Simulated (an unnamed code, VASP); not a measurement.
## Cross-check of As31C (C_As) between VASP and the unnamed code

Aim: how closely do two programs agree when they are given the same cell, functional and k mesh? The structure shown is the end of the unnamed-code relaxation below.

Main program and level: unnamed code; plane waves, with VASP 6.6.1 beside it; PBE.

## 1. The starting structure

The cell holds 32 atoms: 31 As and 1 C. Cell: a = 14.422 Å, b = 14.422 Å, c = 13.000 Å, α = 90.0°, β = 90.0°, γ = 120.0°. It derives from As (As monolayer (from R-3m)), repeated 4×4×1. Vacuum lies along c. Nearest the centre at fractional (0.583, 0.417, 0.553): C32 at 0.95 Å, As19 at 2.42 Å, As20 at 2.42 Å, As28 at 2.42 Å, As29 at 3.52 Å, As27 at 3.52 Å, As21 at 3.52 Å, As12 at 3.52 Å.

## 2. The unnamed code: relaxation, PBE

The unnamed code runs on its default PAW (the set named soft_2) files.

This run makes the geometry at which the two programs are then compared.

File input.yaml:

```yaml
crystal:
  lattice:
    - [14.42192803, 0.0, 0.0]
    - [-7.21096401, 12.48975604, 0.0]
    - [0.0, 0.0, 13.0]
  atoms:
    - { symbol: As, position: [0.0, 0.0, 0.44651288] }
    - { symbol: As, position: [0.08333333, 0.16666667, 0.55348712] }
    - { symbol: As, position: [0.0, 0.25, 0.44651288] }
    - { symbol: As, position: [0.08333333, 0.41666667, 0.55348712] }
    - { symbol: As, position: [0.0, 0.5, 0.44651288] }
    - { symbol: As, position: [0.08333333, 0.66666667, 0.55348712] }
    - { symbol: As, position: [0.0, 0.75, 0.44651288] }
    - { symbol: As, position: [0.08333333, 0.91666667, 0.55348712] }
    - { symbol: As, position: [0.25, 0.0, 0.44651288] }
    - { symbol: As, position: [0.3360996, 0.17189, 0.55080419] }
    - { symbol: As, position: [0.24728465, 0.24864377, 0.44443984] }
    - { symbol: As, position: [0.3363653, 0.41444538, 0.55046744] }
    - { symbol: As, position: [0.25, 0.5, 0.44651288] }
    - { symbol: As, position: [0.33333333, 0.66666667, 0.55348712] }
    - { symbol: As, position: [0.25, 0.75, 0.44651288] }
    - { symbol: As, position: [0.33333333, 0.91666667, 0.55348712] }
    - { symbol: As, position: [0.5, 0.0, 0.44651288] }
    - { symbol: As, position: [0.58583251, 0.17200924, 0.55084313] }
    - { symbol: As, position: [0.50662991, 0.26324089, 0.44168539] }
    - { symbol: C, position: [0.58356259, 0.41691028, 0.48174013] }
    - { symbol: As, position: [0.50661841, 0.49345357, 0.44103087] }
    - { symbol: As, position: [0.58569944, 0.66342354, 0.55069588] }
    - { symbol: As, position: [0.5, 0.75, 0.44651288] }
    - { symbol: As, position: [0.58333333, 0.91666667, 0.55348712] }
    - { symbol: As, position: [0.75, 0.0, 0.44651288] }
    - { symbol: As, position: [0.83333333, 0.16666667, 0.55348712] }
    - { symbol: As, position: [0.75134527, 0.2486721, 0.44444893] }
    - { symbol: As, position: [0.82792, 0.41451136, 0.55037669] }
    - { symbol: As, position: [0.73693518, 0.49350723, 0.4406865] }
    - { symbol: As, position: [0.82769036, 0.66328573, 0.55058277] }
    - { symbol: As, position: [0.75132307, 0.75262044, 0.44452425] }
    - { symbol: As, position: [0.83333333, 0.91666667, 0.55348712] }
basis:
  ecutwfc: 420
  xc_grid: 2
hamiltonian:
  xc: pbe
kpoints:
  mp_grid: { grid: [2, 2, 1] }
magnetization:
  spin_polarized: true
  initial_magnetization: 1
  spin_locking: { lock_magnetization: hard }
scf:
  occupations: { method: fermi_dirac, width: 0.01 }
  max_iter: 60
output:
  forces: true
relax:
  f_tol: 0.05
  max_steps: 12
  escape_saddle: false
```

Run with:

```
> dft run input.yaml --threads 4 --pin off --max-ram 10362MiB --backend cpu --events-out ev --progress --plain --runs-dir out
```

Numbers of over 12 decimals in the logs are rounded to 6 here.

Output:

```text
The last accepted step is kept in <dir> (removed where the run ends without a failure and the disk answers)
Engine: dft, aarch64-unknown-linux-gnu
Pseudopotentials: kind: paw
Pseudopotential: As, paw, valence charge 15, recommended cutoff 420 eV (normal), As.paw
Pseudopotential: C, paw, valence charge 4, recommended cutoff 420 eV (normal), C.paw
Functional definition: PBE
  parameter kappa = 0.804
  parameter beta = 0.066725
  exchange = pbe_x(kappa = kappa, mu = beta*pi^2/3)
  correlation = pbe_c(beta = beta)
Crystal: 32 atoms, lattice volume = 2341.643 Å³
Basis set: ecut = 420 eV, 45727 PW (Γ), exchange–correlation on 200×200×180 points (8 copies of the dense FFT grid, shifted against one another)
Bands: 282, of which v1, the nominal top of the filled ones, is band 235 counted from 1 (234 counted from 0)
Symmetry: 1 space group operations
Space group: P1 (ITA 1), of the structure as read, at distance tolerance 1.3e-4 Å
Magnetic group: BNS 1.1 (UNI 1), of the structure as read, at distance tolerance 1.3e-4 Å
k-points: 4
Non-local potential: As, projectors of the file, l = 0: 2, l = 1: 2, l = 2: 3, l = 3: 1
Non-local potential: C, projectors of the file, l = 0: 2, l = 1: 2, l = 2: 1
PAW form: soft (Blöchl's): semilocal exchange-correlation on the pseudo side does not see the compensation charge
PAW one-centre angular grid: As, 590 points (default); XC on 64 Gauss nodes
PAW one-centre angular grid: C, 110 points (default); XC on 64 Gauss nodes
Initial density: superposition of atomic densities (neutral atoms: chi_scale 0, normalization atom)
Starting moments: Σ|m| = 1 μB on 32 of 32 sites
Initial wavefunctions: pseudopotential atomic-orbital guess
Functional: x = pbe(κ = 0.804, μ = 0.219515), c = pbe(β = 0.066725)
iter 1 solved again at ethr=2.45e-3 eV; its pass at ethr=3.10e-3 eV (dr2=1.15e1 eV) is discarded
SCF iter   1: F=—  HF=-150789.721612 eV  |F-HF|=—  |Δ(HF+E_count)|=         —  Δρ=1.07e-2 (↑1.07e-2 ↓9.28e-3)  dr2=1.15e1  dr2_m=8.81e-2  M=1.000 μB ∫|m|=1.008 μB  β_m=0.30  ethr=2.45e-3  ⟨swp⟩=2.4  Hψ=10770  notcnv=0
preconditioner: auto → Resta (q_TF=auto, 2.087 Å⁻¹)  ε∞=2.2  [insulator: Δε(μ)=0.313 eV  Ē_g=8.826 eV  σ=0.010 eV  W_gap=1.00  n_scr=368 (ndim 8)  ℏωp=9.7 eV  f_vac=0.612  D(μ)=0.00/eV (n_scr^D=0)  ε∞_Penn≈2.2  vacuum switching on, ρ_ref=5.6e-3 e/Å³]
spin=Collinear: Resta preconditioning applied to the charge; magnetization (m = ρ↑ − ρ↓) channel mixes plain (no charge-response kernel on spin).
SCF iter   2: F=—  HF=-150788.208398 eV  |F-HF|=—  |Δ(HF+E_count)|=    1.51e0  Δρ=6.17e-3 (↑5.95e-3 ↓6.17e-3)  dr2=2.68e0  dr2_m=7.10e-2  M=1.000 μB ∫|m|=1.015 μB  β_m=0.36  ethr=2.45e-3  ⟨swp⟩=3.2  Hψ=5788  notcnv=0  defer=23
SCF iter   3: F=—  HF=-150788.001749 eV  |F-HF|=—  |Δ(HF+E_count)|=   2.07e-1  Δρ=4.02e-3 (↑4.02e-3 ↓3.93e-3)  dr2=1.10e0  dr2_m=3.84e-2  M=1.000 μB ∫|m|=1.047 μB  β_m=0.61  ethr=5.71e-4  ⟨swp⟩=2.8  Hψ=2423  notcnv=0  defer=263
SCF iter   4: F=—  HF=-150787.991508 eV  |F-HF|=—  |Δ(HF+E_count)|=   1.02e-2  Δρ=9.73e-4 (↑9.73e-4 ↓8.26e-4)  dr2=3.59e-1  dr2_m=2.45e-3  M=1.000 μB ∫|m|=1.144 μB  β_m=0.51  ethr=2.34e-4  ⟨swp⟩=4.1  Hψ=2739  notcnv=0  defer=336
SCF iter   5: F=—  HF=-150787.937942 eV  |F-HF|=—  |Δ(HF+E_count)|=   5.36e-2  Δρ=3.68e-4 (↑3.68e-4 ↓3.62e-4)  dr2=6.32e-3  dr2_m=1.30e-3  M=1.000 μB ∫|m|=1.162 μB  β_m=0.60  ethr=7.66e-5  ⟨swp⟩=3.1  Hψ=2984  notcnv=0  defer=336
SCF iter   6: F=—  HF=-150787.942926 eV  |F-HF|=—  |Δ(HF+E_count)|=   4.98e-3  Δρ=1.90e-4 (↑1.90e-4 ↓1.88e-4)  dr2=3.50e-3  dr2_m=4.13e-4  M=1.000 μB ∫|m|=1.178 μB  β_m=0.62  ethr=1.35e-6  ⟨swp⟩=2.0  Hψ=2681  notcnv=0  defer=339
SCF iter   7: F=—  HF=-150787.944063 eV  |F-HF|=—  |Δ(HF+E_count)|=   1.14e-3  Δρ=9.08e-5 (↑8.37e-5 ↓9.08e-5)  dr2=1.22e-3  dr2_m=1.04e-4  M=1.000 μB ∫|m|=1.189 μB  β_m=0.56  ethr=7.46e-7  ⟨swp⟩=2.0  Hψ=2594  notcnv=0  defer=339
SCF iter   8: F=—  HF=-150787.944139 eV  |F-HF|=—  |Δ(HF+E_count)|=   7.58e-5  Δρ=3.89e-5 (↑3.88e-5 ↓3.89e-5)  dr2=5.14e-5  dr2_m=2.71e-5  M=1.000 μB ∫|m|=1.194 μB  β_m=0.59  ethr=1.33e-8  ⟨swp⟩=2.0  Hψ=6720  notcnv=0
SCF iter   9: F=—  HF=-150787.944182 eV  |F-HF|=—  |Δ(HF+E_count)|=   4.25e-5  Δρ=2.05e-5 (↑1.75e-5 ↓2.05e-5)  dr2=8.45e-6  dr2_m=6.34e-6  M=1.000 μB ∫|m|=1.197 μB  β_m=0.67  ethr=1.10e-8  ⟨swp⟩=3.9  Hψ=6098  notcnv=0
SCF iter  10: F=—  HF=-150787.944193 eV  |F-HF|=—  |Δ(HF+E_count)|=   1.11e-5  Δρ=9.22e-6 (↑6.60e-6 ↓9.22e-6)  dr2=7.18e-6  dr2_m=1.01e-6  M=1.000 μB ∫|m|=1.199 μB  β_m=0.60  ethr=1.80e-9  ⟨swp⟩=3.0  Hψ=4847  notcnv=0
SCF iter  11: F=-150787.944193 eV  HF=-150787.944193 eV  |F-HF|=1.90e-7  |Δ(HF+E_count)|=   2.46e-7  Δρ=3.61e-6 (↑3.61e-6 ↓2.49e-6)  dr2=5.64e-7  dr2_m=1.55e-7  M=1.000 μB ∫|m|=1.200 μB  ethr=1.53e-9  ⟨swp⟩=3.0  Hψ=4408  notcnv=0
SCF 1 converged in 11 iterations: F = -150787.944193 eV  dr2 = 5.64e-7
[...]
SCF iter   5: F=—  HF=-150787.971803 eV  |F-HF|=—  |Δ(HF+E_count)|=   9.63e-5  Δρ=6.26e-6 (↑4.68e-6 ↓6.26e-6)  dr2=4.57e-6  dr2_m=2.68e-7  M=1.000 μB ∫|m|=1.195 μB  β_m=0.62  ethr=4.62e-9  ⟨swp⟩=2.0  Hψ=2556  notcnv=0  defer=336
[...]
SCF 3 converged in 10 iterations: F = -150787.971803 eV  dr2 = 6.14e-10
relax step   3: F+E_penalty+E_count = -150787.97180341 eV  Δ(F+E_penalty+E_count) = -1.614e-2 eV  max|allowed force component| = 2.490e-2 eV/Å  Δτ_max = 0.0296 Å  (10 SCF iters, accepted)
SCF converged after 10 iterations
Stability checked in part: among states of this total moment the steps that led to this state did not find it unstable. No probe was made; neither looks for a lower state of another moment (fixed_total_moment; see scf.lower_state_search)
Magnetization: 1.0000 μB (235.0000 up, 234.0000 down)
Absolute magnetization: 1.2003 μB (∫|ρ↑−ρ↓|, with the PAW one-centre terms)
Spin contamination: 0.0067 ħ² per cell (⟨S²⟩ above its minimum at these occupations)
Per-site moments (μB) at R_I (Å): [(0.0010605, 1.031631), (0.00272555, 1.031387), (0.00107333, 1.031605), (0.000686392, 1.031605), (0.000189355, 1.031187), (0.000660682, 1.031127), (0.000192113, 1.031127), (0.000690161, 1.031631), (0.00019382, 1.031201), (0.026813, 1.027358), (0.00256504, 1.027358), (0.026675, 1.027409), (0.000190443, 1.031214), (0.000661676, 1.031130), (-0.000448778, 1.035186), (0.000664191, 1.03117 [...]
Free energy (F): -150787.971803 eV
Harris-Foulkes:  -150787.971803 eV  (|F-HF|=1.16e-10)
Internal energy: -150787.971803 eV  (E = F + TS)
E sigma→0 (E₀):  -150787.971803 eV
Fermi energy:    -0.311390 (↑ 0.044535, ↓ -0.598238) eV
--- Per-component energies (eV) ---
  E_band       = -12180.645475
  E_kinetic    = 3240.900040
  E_local      = -198427.630260  (includes V_loc(G=0)·N_el)
  E_nonlocal   = -20765.026278
  E_hartree    = 99522.719854
  E_xc         = -2486.674964
  E_vxc        = -2489.729059  (∫ρ·V_xc dr)
  E_paw        = -56971.565350  (= ΣΔE_a)
  E_vpaw       = 7215.400469  (= ΣTr[D̂ρ^β])
  E_aug_tail   = 0.000226  (compensation charges beyond the density's cutoff)
  E_ewald      = 25099.304928
  E_smearing   = -0.000000  (= −TS)
  E_closure    = -0.000000  (closes the sum)
  Σ components = -150787.971803   (vs F -150787.971803, Δ=0.00e0)
--- Forces (eV/Å), atoms counted from 1 ---
  atom   1  As     0.00534800    -0.00248585     0.00535949
  atom   2  As     0.00877478     0.00483607     0.00454861
  atom   3  As     0.00024205     0.00548556     0.00487484
  atom   4  As     0.00022497    -0.01436689    -0.01334048
  atom   5  As     0.00132379     0.00829646     0.00636721
  atom   6  As    -0.00380727    -0.00314222     0.00461352
  atom   7  As     0.00752352    -0.00263090     0.00475678
  atom   8  As    -0.01278335     0.00803194    -0.01248201
  atom   9  As     0.00634643    -0.00679743     0.00608354
  atom  10  As     0.00225884    -0.00003195    -0.00559162
  atom  11  As    -0.00811366    -0.00410265     0.00013709
  atom  12  As     0.00016079     0.00074604    -0.00546815
  atom  13  As    -0.00188599     0.00868522     0.00678503
  atom  14  As     0.00373922    -0.00349574     0.00452307
  atom  15  As     0.00040409     0.00115925    -0.00529512
  atom  16  As    -0.00034426     0.00503911     0.00453114
  atom  17  As    -0.00617215    -0.00652667     0.00547110
  atom  18  As    -0.00237194    -0.00031447    -0.00478453
  atom  19  As    -0.00014827     0.02417620     0.00567445
  atom  20  C     -0.00079651    -0.00001272    -0.02490495
  atom  21  As     0.02085666    -0.01305724     0.00736656
  atom  22  As    -0.00128516    -0.00026215    -0.00311461
  atom  23  As    -0.00781017    -0.00236081     0.00461298
  atom  24  As     0.01306703     0.00795413    -0.01220113
  atom  25  As    -0.00540351    -0.00280893     0.00557931
  atom  26  As    -0.00880589     0.00465340     0.00408698
  atom  27  As     0.00815420    -0.00401736    -0.00034898
  atom  28  As     0.00075770     0.00030051    -0.00444519
  atom  29  As    -0.02048151    -0.01267063     0.00759383
  atom  30  As     0.00110671     0.00068542    -0.00293145
  atom  31  As     0.00004247     0.00890146    -0.00143615
  atom  32  As    -0.00012129    -0.00986571     0.00337990
  max |Σ_I F_I| component: 1.05e-6 eV/Å
--- Relaxed structure (3 steps of the walk, 3 accepted, 0 SCFs on fresh bases) ---
  F+E_penalty+E_count = -150787.97180341 eV   max|allowed force component| = 2.490e-2 eV/Å
  atoms:
    - { symbol: As, position: [-0.000309672, 0.000270375, 0.447018] }
    - { symbol: As, position: [0.083555, 0.166791, 0.553938] }
    - { symbol: As, position: [-0.000292773, 0.249426, 0.446971] }
    - { symbol: As, position: [0.083220, 0.416459, 0.553060] }
    - { symbol: As, position: [-0.0022953, 0.500363, 0.446868] }
    - { symbol: As, position: [0.082335, 0.666164, 0.554569] }
    - { symbol: As, position: [-0.00229898, 0.747340, 0.446899] }
    - { symbol: As, position: [0.083200, 0.916741, 0.553107] }
    - { symbol: As, position: [0.252698, 0.00236855, 0.447028] }
    - { symbol: As, position: [0.337975, 0.173845, 0.550500] }
    - { symbol: As, position: [0.247596, 0.248771, 0.443695] }
    - { symbol: As, position: [0.338046, 0.414205, 0.550332] }
    - { symbol: As, position: [0.252674, 0.500350, 0.446912] }
    - { symbol: As, position: [0.333829, 0.666173, 0.554590] }
    - { symbol: As, position: [0.250003, 0.750007, 0.448194] }
    - { symbol: As, position: [0.333819, 0.917632, 0.554652] }
    - { symbol: As, position: [0.499668, 0.00236092, 0.447024] }
    - { symbol: As, position: [0.585882, 0.173853, 0.550473] }
    - { symbol: As, position: [0.506649, 0.263309, 0.440035] }
    - { symbol: C, position: [0.583332, 0.416661, 0.480334] }
    - { symbol: As, position: [0.506674, 0.493311, 0.439817] }
    - { symbol: As, position: [0.585824, 0.661954, 0.550298] }
    - { symbol: As, position: [0.499649, 0.747332, 0.446936] }
    - { symbol: As, position: [0.583545, 0.916752, 0.553116] }
    - { symbol: As, position: [0.750590, 0.00028244, 0.447033] }
    - { symbol: As, position: [0.833238, 0.166806, 0.553952] }
    - { symbol: As, position: [0.751176, 0.248753, 0.443662] }
    - { symbol: As, position: [0.826149, 0.414228, 0.550235] }
    - { symbol: As, position: [0.736610, 0.493305, 0.439719] }
    - { symbol: As, position: [0.826126, 0.661916, 0.550233] }
    - { symbol: As, position: [0.751223, 0.752460, 0.443641] }
    - { symbol: As, position: [0.833217, 0.916422, 0.553998] }
```

Elapsed: 5.2 min, on 4 threads of Arm Neoverse V2, shared host; peak memory 7.5 GiB.

(Part 1 of 2 ends here.)

[Lines on the potential files, build, host, timing and source positions are cut from VASP's logs without a mark.]

[Logs are printed without paths, hosts, clocks, repeated set-up lines and the standing remarks that a program may print on its own settings, such as how far it seeks lower states.]

[Hosts, paths, dates, database ids (printed as entryN), source tags and the programs' standing remarks are cut or masked in the printed files.]

[VASP runs that did not converge can be left out without a line of their own.]
